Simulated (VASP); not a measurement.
# GdH2ClO2 in VASP: a series of runs, part 2 of 2

VASP 6.6.1.

## (4) Single point, PBEsol, collinear spin, ferromagnetic start

This run uses another cell than the first one, of 12.69 Å³/atom.

Input file INCAR:

```
SYSTEM = GdH2ClO2
PREC = Accurate
ENCUT = 520
EDIFF = 1E-6
ISMEAR = 0
SIGMA = 0.1
LREAL = Auto
LASPH = .TRUE.
NELM = 150
ALGO = Normal
ISIF = 2
LWAVE = .FALSE.
LCHARG = .TRUE.
ISPIN = 2
MAGMOM = 0 0 0 7.51 7.51 7.51 0 0 0 0 0 0 0 0 0 0 0 0
LORBIT = 11
LMAXMIX = 6
GGA = PS
LELF = .TRUE.
LVHAR = .TRUE.
NBANDS = 78
```

Input file KPOINTS:

```
regular mesh
0
G
  1 1 1
  0 0 0
```

Input file POSCAR:

```
GdH2ClO2
1.0
    6.1128996453      0.0000000000      0.0000000000
    0.0000000000      6.1128996453      0.0000000000
    0.0000000000      0.0000000000      6.1128996453
Cl Gd H O
3 3 6 6
Direct
    1.0706465638      0.5030771284      0.3354444076
    0.5029565637      0.7543210698      0.4478573441
    0.8316750307      0.9986641944      0.1817616949
    0.9339873597      0.3094838963      0.9146489104
    0.4069111460      0.2600947328      0.3783854037
    0.4299236291      0.7976142719      0.8465862848
    0.8758007346      0.8288990976      0.9947848571
   -0.0881192284      0.7443002935      0.6428345348
    0.5887793369      0.4477734232     -0.0604770275
    0.8875396808      0.0709710653      0.5328657739
    0.1131328895      0.8515852218      0.5089942876
    0.3731126196      0.2934622036      0.8945519013
    0.7702362665      0.1958029854      0.5543578656
    0.9152294859      0.7242996380      0.8341709002
    0.1879343792      0.0040916752      0.5586190185
    0.2948990012      1.0485702976      0.0059459507
    0.2804628081      0.4331280004      0.8013944747
    0.5946086491      0.4373022878      0.1144056079
```

Potentials or basis: VASP PAW PBE potentials, release 64 (Cl, Gd, H, O).

Started as:

```sh
$ cat potpaw_PBE.64/Cl/POTCAR potpaw_PBE.64/Gd/POTCAR potpaw_PBE.64/H/POTCAR potpaw_PBE.64/O/POTCAR > POTCAR
$ mpirun -np 1 vasp_gam > vasp.out
```

OUTCAR:

```text
SYSTEM = GdH2ClO2
   PREC = Accurate
   ENCUT = 520
   EDIFF = 1E-6
   ISMEAR = 0
   LREAL = Auto
   LASPH = .TRUE.
   NELM = 150
   ISIF = 2
   ISPIN = 2
   LORBIT = 11
   GGA = PS

 ion  position               nearest neighbor table
   1  0.071  0.503  0.335-   5 2.55   4 2.95
   2  0.503  0.754  0.448-   6 2.49   5 3.11
   3  0.832  0.999  0.182-   7 1.57   4 2.58
   4  0.934  0.309  0.915-  17 2.35  13 2.52  18 2.53   3 2.58  14 2.59   1 2.95
   5  0.407  0.260  0.378-  18 2.26  15 2.34  13 2.50   1 2.55  16 2.71   2 3.11
   6  0.430  0.798  0.847-  16 2.00  17 2.42   2 2.49  15 2.62
   7  0.876  0.829  0.995-  14 1.20   3 1.57
   8  0.912  0.744  0.643-  14 1.18
   9  0.589  0.448  0.940-  18 1.07
  10  0.888  0.071  0.533-  13 1.06
  11  0.113  0.852  0.509-  15 1.08
  12  0.373  0.293  0.895-  17 1.17
  13  0.770  0.196  0.554-  10 1.06   5 2.50   4 2.52
  14  0.915  0.724  0.834-   8 1.18   7 1.20   4 2.59
  15  0.188  0.004  0.559-  11 1.08   5 2.34   6 2.62
  16  0.295  0.049  0.006-   6 2.00   5 2.71
  17  0.280  0.433  0.801-  12 1.17   4 2.35   6 2.42
  18  0.595  0.437  0.114-   9 1.07   5 2.26   4 2.53

  LATTYP: Found a simple cubic cell.
 ALAT       =     6.1128996453

  Lattice vectors:

 A1 = (   6.1128996453,   0.0000000000,   0.0000000000)
 A2 = (   0.0000000000,   6.1128996453,   0.0000000000)
 A3 = (   0.0000000000,   0.0000000000,   6.1128996453)

Analysis of symmetry for initial positions (statically):
=====================================================================
 Subroutine PRICEL returns:
 Original cell was already a primitive cell.

 Routine SETGRP: Setting up the symmetry group for a
[... 204 lines left out ...]
      3     -41.6891      1.00000
      4     -20.1252      1.00000
      5     -20.0147      1.00000
      6     -19.9372      1.00000
[... 62 lines left out ...]
     69       1.5778      1.00000
     70       4.3249      0.00000
 Fermi energy:         2.0626773024

 spin component 2

 k-point     1 :       0.0000    0.0000    0.0000
  band No.  band energies     occupation
      1     -39.4129      1.00000
      2     -39.0821      1.00000
      3     -38.6165      1.00000
      4     -18.4086      1.00000
      5     -18.1024      1.00000
      6     -17.9673      1.00000
[... 62 lines left out ...]
     69       4.3627      0.00000
     70       4.7163      0.00000
 [bands above 70 left out]

------------------------ aborting loop because EDIFF is reached ----------------------------------------

  FORCE on cell =-STRESS in cart. coord.  units (eV):
  Direction    XX          YY          ZZ          XY          YZ          ZX
  --------------------------------------------------------------------------------------
  -------------------------------------------------------------------------------------
  Total       -3.3311494     -6.1527222    -11.0979521     -0.8432236     -0.2774790     -2.7451807
  in kB      -23.3648446    -43.1554940    -77.8415774     -5.9144117     -1.9462510    -19.2548312
  external PRESSURE =     -48.1206387 kB  Pullay stress =       0.0000000 kB

 VOLUME and BASIS-vectors are now :
 -----------------------------------------------------------------------------
  energy-cutoff  :      520.00
  volume of cell :      228.42
      direct lattice vectors                 reciprocal lattice vectors
     6.112899645  0.000000000  0.000000000     0.163588486  0.000000000  0.000000000
     0.000000000  6.112899645  0.000000000     0.000000000  0.163588486  0.000000000
     0.000000000  0.000000000  6.112899645     0.000000000  0.000000000  0.163588486

 POSITION                                       TOTAL-FORCE (eV/Angst)
 -----------------------------------------------------------------------------------
      0.43186      3.07526      2.05054        -0.615498      0.397123     -0.909661
      3.07452      4.61109      2.73771         1.678303     -1.262953     -0.318518
      5.08395      6.10473      1.11109        -0.366653     -0.748980     -0.595920
      5.70937      1.89184      5.59116         2.205485      0.520808     -1.146966
      2.48741      1.58993      2.31303         0.469428     -1.432975      0.355280
      2.62808      4.87574      5.17510        -0.982465     -0.220570      0.248915
[... 10 lines left out ...]
      1.71444      2.64767      4.89884         1.837876     -1.903381      1.074098
      3.63478      2.67318      0.69935         1.095123      0.358799     -3.889733
 -----------------------------------------------------------------------------------
    total drift:                               -0.000844     -0.002149      0.002103

  FREE ENERGIE OF THE ION-ELECTRON SYSTEM (eV)
  ---------------------------------------------------
  free  energy   TOTEN  =      -120.9302759540 eV

  energy  without entropy=     -120.9302759540  energy(sigma->0) =     -120.93027595

 total charge

# of ion       s       p       d       f       tot
--------------------------------------------------
    1        1.582   3.553   0.000   0.000   5.134
    2        1.590   3.582   0.000   0.000   5.172
    3        1.595   3.560   0.000   0.000   5.154
    4        2.015   5.617   0.391   7.032  15.055
    5        2.009   5.628   0.375   7.041  15.054
    6        2.013   5.626   0.537   7.072  15.247
[... 10 lines left out ...]
   17        1.556   3.431   0.000   0.000   4.987
   18        1.563   3.445   0.000   0.000   5.008
--------------------------------------------------
tot         23.014  48.638   1.303  21.146  94.101

 magnetization (x)

# of ion       s       p       d       f       tot
--------------------------------------------------
    1       -0.000   0.007   0.000   0.000   0.007
    2        0.000   0.005   0.000   0.000   0.005
    3       -0.000   0.002   0.000   0.000   0.002
    4       -0.006  -0.077   0.043   6.819   6.779
    5       -0.007  -0.077   0.037   6.816   6.769
    6       -0.006  -0.073   0.054   6.778   6.753
[... 10 lines left out ...]
   17       -0.000   0.001   0.000   0.000   0.001
   18       -0.000   0.010   0.000   0.000   0.010
--------------------------------------------------
tot         -0.020  -0.184   0.134  20.413  20.344
```

OSZICAR:

```text
N       E                     dE             d eps       ncg     rms          rms(c)
DAV:   1     0.187258086357E+04    0.18726E+04   -0.44078E+04   530   0.861E+03
DAV:   2     0.476941719656E+03   -0.13956E+04   -0.12908E+04   552   0.162E+03
[... 15 lines left out ...]
DAV:  18    -0.120930154961E+03   -0.11712E-03   -0.10804E-03   576   0.332E-01    0.168E+00
DAV:  19    -0.120930196079E+03   -0.41118E-04   -0.19587E-04   576   0.288E-01    0.134E+00
DAV:  20    -0.120930275740E+03   -0.79661E-04   -0.29383E-04   600   0.147E-01    0.444E-01
DAV:  21    -0.120930271133E+03    0.46065E-05   -0.85074E-05   576   0.183E-01    0.261E-01
DAV:  22    -0.120930276454E+03   -0.53205E-05   -0.72897E-05   544   0.401E-02    0.301E-01
DAV:  23    -0.120930275954E+03    0.49954E-06   -0.52836E-06   312   0.181E-02
   1 F= -.12093028E+03 E0= -.12093028E+03  d E =-.174513E-11  mag=    21.0000
```

stdout:

```text
POSCAR found type information on POSCAR ClGdH O
 POSCAR found :  4 types and      18 ions
 scaLAPACK will be used
 -----------------------------------------------------------------------------
|                                                                             |
|                                                                             |
|     You enforced a specific xc type in the INCAR file but a different       |
|     I HOPE YOU KNOW WHAT YOU ARE DOING!                                     |
|                                                                             |
 -----------------------------------------------------------------------------

 LDA part: xc-table for (Slater+PW92), standard interpolation
 POSCAR, INCAR and KPOINTS ok, starting setup
 FFT: planning ... GRIDC
 FFT: planning ... GRID_SOFT
 FFT: planning ... GRID
 WAVECAR not read
 entering main loop
```

It took 7.1 min on 1 thread of AMD EPYC 7R13, shared host; peak memory 0.42 GiB.

What came out:

```yaml
Free_energy: -120.9303 eV
Pressure: -4.8 GPa
Largest_force: 4.699 eV/Å
Net_moment: 21.00 μB per cell
Site_moments: Cl +0.01, +0.00 (each value once); Gd +6.78, +6.77, +6.75; H +0.00, -0.00 (each value once); O +0.00, -0.00, +0.01 (each value once) μB
Valence_electrons_inside_the_program's_atomic_spheres: Cl 5.13, 5.17, 5.15; Gd 15.05, 15.25 (each value once); H 0.52, 0.47, 0.62, 0.61, 0.59, 0.50; O 5.01, 5.00, 4.96, 4.99 (each value once)
```

Forces on the atoms (eV/Å):
```
Cl  -0.615  0.397 -0.910
Cl   1.678 -1.263 -0.319
Cl  -0.367 -0.749 -0.596
Gd   2.205  0.521 -1.147
Gd   0.469 -1.433  0.355
Gd  -0.982 -0.221  0.249
H    0.468  0.001 -1.762
H   -0.441 -0.108  4.677
H   -0.972 -0.277  2.815
H   -1.310  2.043  0.260
H    1.967  2.817  0.179
H   -2.532  1.568 -1.396
O    0.147 -0.564  2.409
O   -0.777 -1.416 -2.917
O   -1.847 -1.704  0.007
O   -0.025  1.932  0.909
O    1.838 -1.903  1.074
O    1.095  0.359 -3.890
```

Caveat: the k points lie up to 1.03 Å⁻¹ apart, too coarse for converged energies, forces and pressures; the PAW data sets were made with another functional, which shifts forces and pressure a little; semilocal functionals describe open f shells poorly, which spoils levels, moments and volumes. The state reached can hang on the start; a lower one may exist.

## (5) Summary

| cell | smearing | pressure (GPa) | moment (μB) | largest force (eV/Å) |
| --- | --- | --- | --- | --- |
| a = 6.057 Å, 18 atoms, atomic positions A | gaussian 0.05 eV | 0.0 | 21.00 | 0.15 |
| a = 6.113 Å, 18 atoms, atomic positions B | gaussian 0.1 eV | 8.4 | 21.00 | 5.13 |
| a = 6.113 Å, 18 atoms, atomic positions C | gaussian 0.1 eV | -4.8 | 21.00 | 4.70 |

Alike in all rows: task single point; level PBEsol; potentials or basis VASP PAW PBE potentials, release 64 (Cl, Gd, H, O); spin collinear, ferromagnetic start; k mesh 1 × 1 × 1; cutoff (eV) 520.

Caveats: all runs use coarse meshes; the PAW data sets were made with another functional, which shifts forces and pressure a little; semilocal functionals describe open f shells poorly, which spoils levels, moments and volumes.

Absolute energies hang on the potentials; compare differences alone.
